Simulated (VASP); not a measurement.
# SrAl2H2 (P-3m1) in VASP: notebook, part 2 of 2

VASP 6.6.1. Earlier steps stand in the parts before.

## (5) Single point, PBEsol

INCAR

```
ALGO = Normal
EDIFF = 1E-6
ENCUT = 520
GGA = PS
ISIF = 2
ISMEAR = 0
LASPH = T
LCHARG = T
LELF = T
LREAL = F
LVHAR = T
LWAVE = F
NBANDS = 17
NELM = 100
PREC = Accurate
SIGMA = 0.15
```

KPOINTS

```
k-points
0
Gamma
  12 12 12
```

POSCAR

```
SrAl2H2
1.0
    4.3837887325      0.0000000000      0.0000000000
   -2.1918943663      3.7964724072      0.0000000000
    0.0000000000      0.0000000000      5.0311344007
Sr Al H
1 2 2
Direct
    0.0000000000      0.0000000000      0.0000000000
    0.3333333333      0.6666666667      0.4589000000
    0.6666666667      0.3333333333      0.5411000000
    0.3333333333      0.6666666667      0.0976000000
    0.6666666667      0.3333333333      0.9024000000
```

Potentials or basis: VASP PAW PBE potentials, release 64 (Sr_sv, Al, H).

The run is started by

```sh
$ cat potpaw_PBE.64/Sr_sv/POTCAR potpaw_PBE.64/Al/POTCAR potpaw_PBE.64/H/POTCAR > POTCAR
$ mpirun -np 1 vasp_std > vasp.out
```

OUTCAR:

```text
EDIFF = 1E-6
   ENCUT = 520
   GGA = PS
   ISIF = 2
   ISMEAR = 0
   LASPH = T
   LREAL = F
   NELM = 100
   PREC = Accurate

 ion  position               nearest neighbor table
   1  0.000  0.000  0.000-   4 2.58   5 2.58   5 2.58   4 2.58   5 2.58   4 2.58   2 3.43   3 3.43
                             2 3.43   3 3.43   3 3.43   2 3.43   3 3.72   2 3.72   3 3.72   2 3.72
   2  0.333  0.667  0.459-   4 1.82   3 2.56   3 2.56   3 2.56   1 3.43   1 3.43   1 3.43   1 3.72
                             1 3.72   1 3.72
   3  0.667  0.333  0.541-   5 1.82   2 2.56   2 2.56   2 2.56   1 3.43   1 3.43   1 3.43   1 3.72
                             1 3.72   1 3.72
   4  0.333  0.667  0.098-   2 1.82   1 2.58   1 2.58   1 2.58
   5  0.667  0.333  0.902-   3 1.82   1 2.58   1 2.58   1 2.58

  LATTYP: Found a hexagonal cell.
 ALAT       =     4.3837887325
 C/A-ratio  =     1.1476680807

  Lattice vectors:

 A1 = (   4.3837887325,   0.0000000000,   0.0000000000)
 A2 = (  -2.1918943663,   3.7964724072,   0.0000000000)
 A3 = (   0.0000000000,   0.0000000000,   5.0311344007)

Analysis of symmetry for initial positions (statically):
=====================================================================
 Subroutine PRICEL returns:
 Original cell was already a primitive cell.

 Routine SETGRP: Setting up the symmetry group for a
 hexagonal supercell.

 Subroutine GETGRP returns: Found 12 space group operations
 (whereof 12 operations were pure point group operations)
 out of a pool of 24 trial point group operations.

The static configuration has the point symmetry D_3d.

Analysis of symmetry for dynamics (positions and initial velocities):
=====================================================================
 Subroutine PRICEL returns:
 Original cell was already a primitive cell.

 Routine SETGRP: Setting up the symmetry group for a
 hexagonal supercell.

 Subroutine GETGRP returns: Found 12 space group operations
 (whereof 12 operations were pure point group operations)
 out of a pool of 24 trial point group operations.

The dynamic configuration has the point symmetry D_3d.

 Subroutine INISYM returns: Found 12 space group operations
 (whereof 12 operations are pure point group operations),
 and found     1 'primitive' translations

----------------------------------------------------------------------------------------

                                     Primitive cell

  volume of cell :      83.7328

  direct lattice vectors                    reciprocal lattice vectors
     4.383788733  0.000000000  0.000000000     0.228113183  0.131701207  0.000000000
    -2.191894366  3.796472407  0.000000000     0.000000000  0.263402415  0.000000000
     0.000000000  0.000000000  5.031134401     0.000000000  0.000000000  0.198762331

  length of vectors
     4.383788733  4.383788733  5.031134401     0.263402415  0.263402415  0.198762331

  position of ions in fractional coordinates (direct lattice)
     0.000000000  0.000000000  0.000000000
     0.333333333  0.666666667  0.458900000
     0.666666667  0.333333333  0.541100000
     0.333333333  0.666666667  0.097600000
     0.666666667  0.333333333  0.902400000

  ion indices of the primitive-cell ions
[... 27 lines left out ...]

 Subroutine IBZKPT returns following result:
 ===========================================

 Found    193 irreducible k-points:

 Following reciprocal coordinates:
            Coordinates               Weight
  0.000000  0.000000  0.000000      1.000000
  0.083333  0.000000  0.000000      6.000000
  0.166667  0.000000  0.000000      6.000000
  0.250000  0.000000  0.000000      6.000000
  0.333333  0.000000  0.000000      6.000000
  0.416667  0.000000  0.000000      6.000000
[... 16 lines left out ...]
  0.166667  0.000000  0.083333      6.000000
  0.000000  0.166667  0.083333      6.000000
 [... further k-points ...]
   k-points           NKPTS =    193   k-points in BZ     NKDIM =    193   number of bands    NBANDS=     17
   number of dos      NEDOS =    301   number of ions     NIONS =      5
   total plane-waves  NPLWV =  51840
   dimension x,y,z NGX =    36 NGY =   36 NGZ =   40
   dimension x,y,z NGXF=    72 NGYF=   72 NGZF=   80
   ions per type =               1   2   2
   NGX,Y,Z   is equivalent  to a cutoff of  13.65, 13.65, 13.22 a.u.
   NGXF,Y,Z  is equivalent  to a cutoff of  27.30, 27.30, 26.43 a.u.
 SYSTEM =  unknown system
   PREC   = accura    normal or accurate (medium, high low for compatibility)
   ISTART =      0    job   : 0-new  1-cont  2-samecut
   ICHARG =      2    charge: 1-file 2-atom 10-const
   ISPIN  =      1    spin polarized calculation?
   LNONCOLLINEAR =      F non collinear calculations
   LSORBIT =      F    spin-orbit coupling
   LASPH  =      T    aspherical Exc in radial PAW
   ENCUT  =  520.0 eV  38.22 Ry    6.18 a.u.   8.15  8.15  9.35*2*pi/ulx,y,z
   NELM   =    100;   NELMIN=  2; NELMDL= -5     # of ELM steps
   EDIFF  = 0.1E-05   stopping-criterion for ELM
   LREAL  =      F    real-space projection
   EDIFFG = 0.1E-04   stopping-criterion for IOM
   NSW    =      0    number of steps for IOM
   IBRION =     -1    ionic relax: 0-MD 1-quasi-New 2-CG
   NFREE  =      0    steps in history (QN), initial steepest desc. (CG)
   ISIF   =      2    stress and relaxation
   ISYM   =      2    0-nonsym 1-usesym 2-fastsym
   POTIM  = 0.5000    time-step for ionic-motion
   TEBEG  =    0.0;   TEEND  =   0.0 temperature during run
   PSTRESS=    0.0 pullay stress
   NELECT =      18.0000    total number of electrons
   NUPDOWN=      -1.0000    fix difference up-down
   EMIN   =  10.00;   EMAX   =-10.00  energy-range for DOS
   EFERMI =   0.00;   METHOD = LEGACY
   ISMEAR =     0;   SIGMA  =   0.15  broadening in eV -4-tet -1-fermi 0-gaus
   EFERMI_NEDOS =   21; number of points for ismear=-14 and -15
   IALGO  =     38    algorithm
   IMIX   =      4    mixing-type and parameters
     AMIX     =   0.40;   BMIX     =  1.00
     AMIX_MAG =   1.60;   BMIX_MAG =  1.00
  volume/ion in A,a.u.               =      16.75       113.01
  Fermi-wavevector in a.u.,A,eV,Ry     =   0.980694  1.853244 13.085562  0.961762
  Thomas-Fermi vector in A             =   2.111644
   LORBIT       =      0    0 simple, 1 ext, 2 COOP (PROOUT), +10 PAW based schemes
   GGA     = PS    functional components
   LHFCALC =     F    Hartree Fock is set to
   AEXX    =    0.0000 exact exchange contribution
   IVDW    =     0    specifies the selected vdW correction
   LEPSILON=     F    determine dielectric tensor
   LRPA    =     F    only Hartree local field effects (RPA)
 non-spin polarized calculation
 Gauss-broadening in eV      SIGMA  =   0.15
  energy-cutoff  :      520.00
  volume of cell :       83.73
 maximum number of plane-waves:      2281
 NGX is ok and might be reduce to    36
   NGX = 17   NGY = 17   NGZ = 19

 number of electron      17.9999999 magnetization

 Free energy of the ion-electron system (eV)
  ---------------------------------------------------
  ext. energy  EPLUGINS =         0.00000000
  ---------------------------------------------------
  free energy    TOTEN  =       -17.99101851 eV

  energy without entropy =      -17.98473959  energy(sigma->0) =      -17.98787905

 E-fermi :   3.9812     XC(G=0):  -9.1966

 val. band max:        3.9675535681   @ k =   0.3333   0.0000   0.1667
 cond. band min:       3.9901151585   @ k =   0.4167   0.0833   0.0833
 fundamental gap:      0.0225615904
 Fermi energy:         3.9811624768

 k-point     1 :       0.0000    0.0000    0.0000
  band No.  band energies     occupation
      1     -31.5913      2.00000
      2     -13.6791      2.00000
      3     -13.5803      2.00000
      4     -13.5803      2.00000
      5      -4.7125      2.00000
      6      -0.0670      2.00000
[... 457 lines left out ...]
      4     -13.5893      2.00000
      5      -4.3726      2.00000
      6      -0.5903      2.00000
[... 9 lines left out ...]
     16       8.5825      0.00000
     17       8.8282      0.00000

 [... further k-points ...]
[... 5 lines left out ...]
  --------------------------------------------------------------------------------------
  -------------------------------------------------------------------------------------
  Total        1.3062260      1.3062260     -3.6366258     -0.0000000      0.0000000     -0.0000000
  in kB       24.9938482     24.9938482    -69.5846452     -0.0000000      0.0000000     -0.0000000
  external PRESSURE =      -6.5323163 kB  Pullay stress =       0.0000000 kB

 VOLUME and BASIS-vectors are now :
 -----------------------------------------------------------------------------
  energy-cutoff  :      520.00
  volume of cell :       83.73
      direct lattice vectors                 reciprocal lattice vectors
     4.383788733  0.000000000  0.000000000     0.228113183  0.131701207  0.000000000
    -2.191894366  3.796472407  0.000000000     0.000000000  0.263402415  0.000000000
     0.000000000  0.000000000  5.031134401     0.000000000  0.000000000  0.198762331

 POSITION                                       TOTAL-FORCE (eV/Angst)
 -----------------------------------------------------------------------------------
      0.00000      0.00000      0.00000        -0.000000      0.000000      0.000000
     -0.00000      2.53098      2.30879        -0.000000      0.000000     -0.345281
      2.19189      1.26549      2.72235         0.000000     -0.000000      0.345281
     -0.00000      2.53098      0.49104        -0.000000      0.000000      0.498277
      2.19189      1.26549      4.54010        -0.000000      0.000000     -0.498277
 -----------------------------------------------------------------------------------
    total drift:                               -0.000000      0.000000     -0.000000

  FREE ENERGIE OF THE ION-ELECTRON SYSTEM (eV)
  ---------------------------------------------------
  free  energy   TOTEN  =       -17.9910185107 eV

  energy  without entropy=      -17.9847395861  energy(sigma->0) =      -17.98787905
```

OSZICAR:

```text
N       E                     dE             d eps       ncg     rms          rms(c)
DAV:   1     0.459353008126E+02    0.45935E+02   -0.76482E+03  6562   0.916E+02
DAV:   2    -0.155010815579E+02   -0.61436E+02   -0.59076E+02  8444   0.163E+02
DAV:   3    -0.184845193194E+02   -0.29834E+01   -0.29688E+01 10670   0.297E+01
DAV:   4    -0.185406867244E+02   -0.56167E-01   -0.56143E-01  8983   0.368E+00
DAV:   5    -0.185417464005E+02   -0.10597E-02   -0.10596E-02 10184   0.469E-01    0.147E+01
DAV:   6    -0.181191806436E+02    0.42257E+00   -0.25714E-01  8499   0.285E+00    0.861E+00
DAV:   7    -0.179934244202E+02    0.12576E+00   -0.54086E-01  8515   0.401E+00    0.193E+00
DAV:   8    -0.179973183458E+02   -0.38939E-02   -0.58876E-02  8333   0.117E+00    0.212E+00
DAV:   9    -0.179992090518E+02   -0.18907E-02   -0.19505E-03  9320   0.280E-01    0.185E+00
DAV:  10    -0.180391130115E+02   -0.39904E-01   -0.22314E-01  8407   0.289E+00    0.146E+01
DAV:  11    -0.179931394415E+02    0.45974E-01   -0.10269E-01  7713   0.225E+00    0.420E+00
DAV:  12    -0.179911537311E+02    0.19857E-02   -0.23006E-02 10807   0.863E-01    0.915E-01
DAV:  13    -0.179910058272E+02    0.14790E-03   -0.11370E-03  9750   0.205E-01    0.108E-01
DAV:  14    -0.179910188327E+02   -0.13005E-04   -0.80711E-05  8385   0.551E-02    0.679E-02
DAV:  15    -0.179910185107E+02    0.32201E-06   -0.68181E-06  9003   0.179E-02
   1 F= -.17991019E+02 E0= -.17987879E+02  d E =-.627892E-02
```

Wall time 4.6 min (1 thread of Intel Xeon Platinum 8259CL at 2.50GHz (Skylake/Cascade Lake), shared host); peak memory 0.43 GiB.

What came out:

- Free energy: -17.9910 eV
- Pressure: -0.7 GPa
- Largest force: 0.498 eV/Å
- Band gap on the k mesh: zero (band 9 reaches 4.59 eV, above the bottom of band 10 at 3.61 eV)

Forces on the atoms (eV/Å):
```
Sr   0.000  0.000  0.000
Al   0.000  0.000 -0.345
Al   0.000  0.000  0.345
H    0.000  0.000  0.498
H    0.000  0.000 -0.498
```

Levels at points of the mesh, in eV from the Fermi level:
```tsv
k point	band 5	band 6	band 7	band 8	band 9	band 10	band 11	band 12	band 13	band 14
(0.00, 0.00, 0.00)	-8.69	-4.05	-3.87	-0.18	-0.18	0.41	3.06	3.06	3.78	3.78
(0.50, 0.00, 0.00)	-6.69	-6.14	-3.08	-2.23	-0.82	-0.37	1.84	1.97	2.67	4.79
(0.00, 0.00, 0.50)	-7.56	-6.84	-2.16	0.61	0.61	1.46	1.46	1.66	2.07	2.07
(0.50, 0.00, 0.50)	-6.51	-5.45	-4.07	-3.74	-1.17	1.55	2.34	4.04	4.16	4.98
```

Caveat: the PAW data sets were made with another functional, which shifts forces and pressure a little.

## (6) Overview

```csv
cell,gap on the mesh (eV),pressure (GPa),largest force (eV/Å)
"a = 4.777, b = 4.777, c = 4.237 Å, angles 90.0, 90.0, 120.0°, 5 atoms",none,0.3,2.08
"a = 4.258, b = 4.258, c = 5.332 Å, angles 90.0, 90.0, 120.0°, 5 atoms",none,0.8,0.79
"a = 4.653, b = 4.653, c = 4.466 Å, angles 90.0, 90.0, 120.0°, 5 atoms",none,-0.8,0.98
"a = 4.384, b = 4.384, c = 5.031 Å, angles 90.0, 90.0, 120.0°, 5 atoms",none,-0.7,0.50
```

Alike in all rows: task single point; level PBEsol; potentials or basis VASP PAW PBE potentials, release 64 (Sr_sv, Al, H); no spin polarisation; k mesh 12 × 12 × 12; cutoff (eV) 520; smearing gaussian 0.15 eV.

Caveats: the PAW data sets were made with another functional, which shifts forces and pressure a little.

Absolute energies hang on the potentials; compare differences alone.
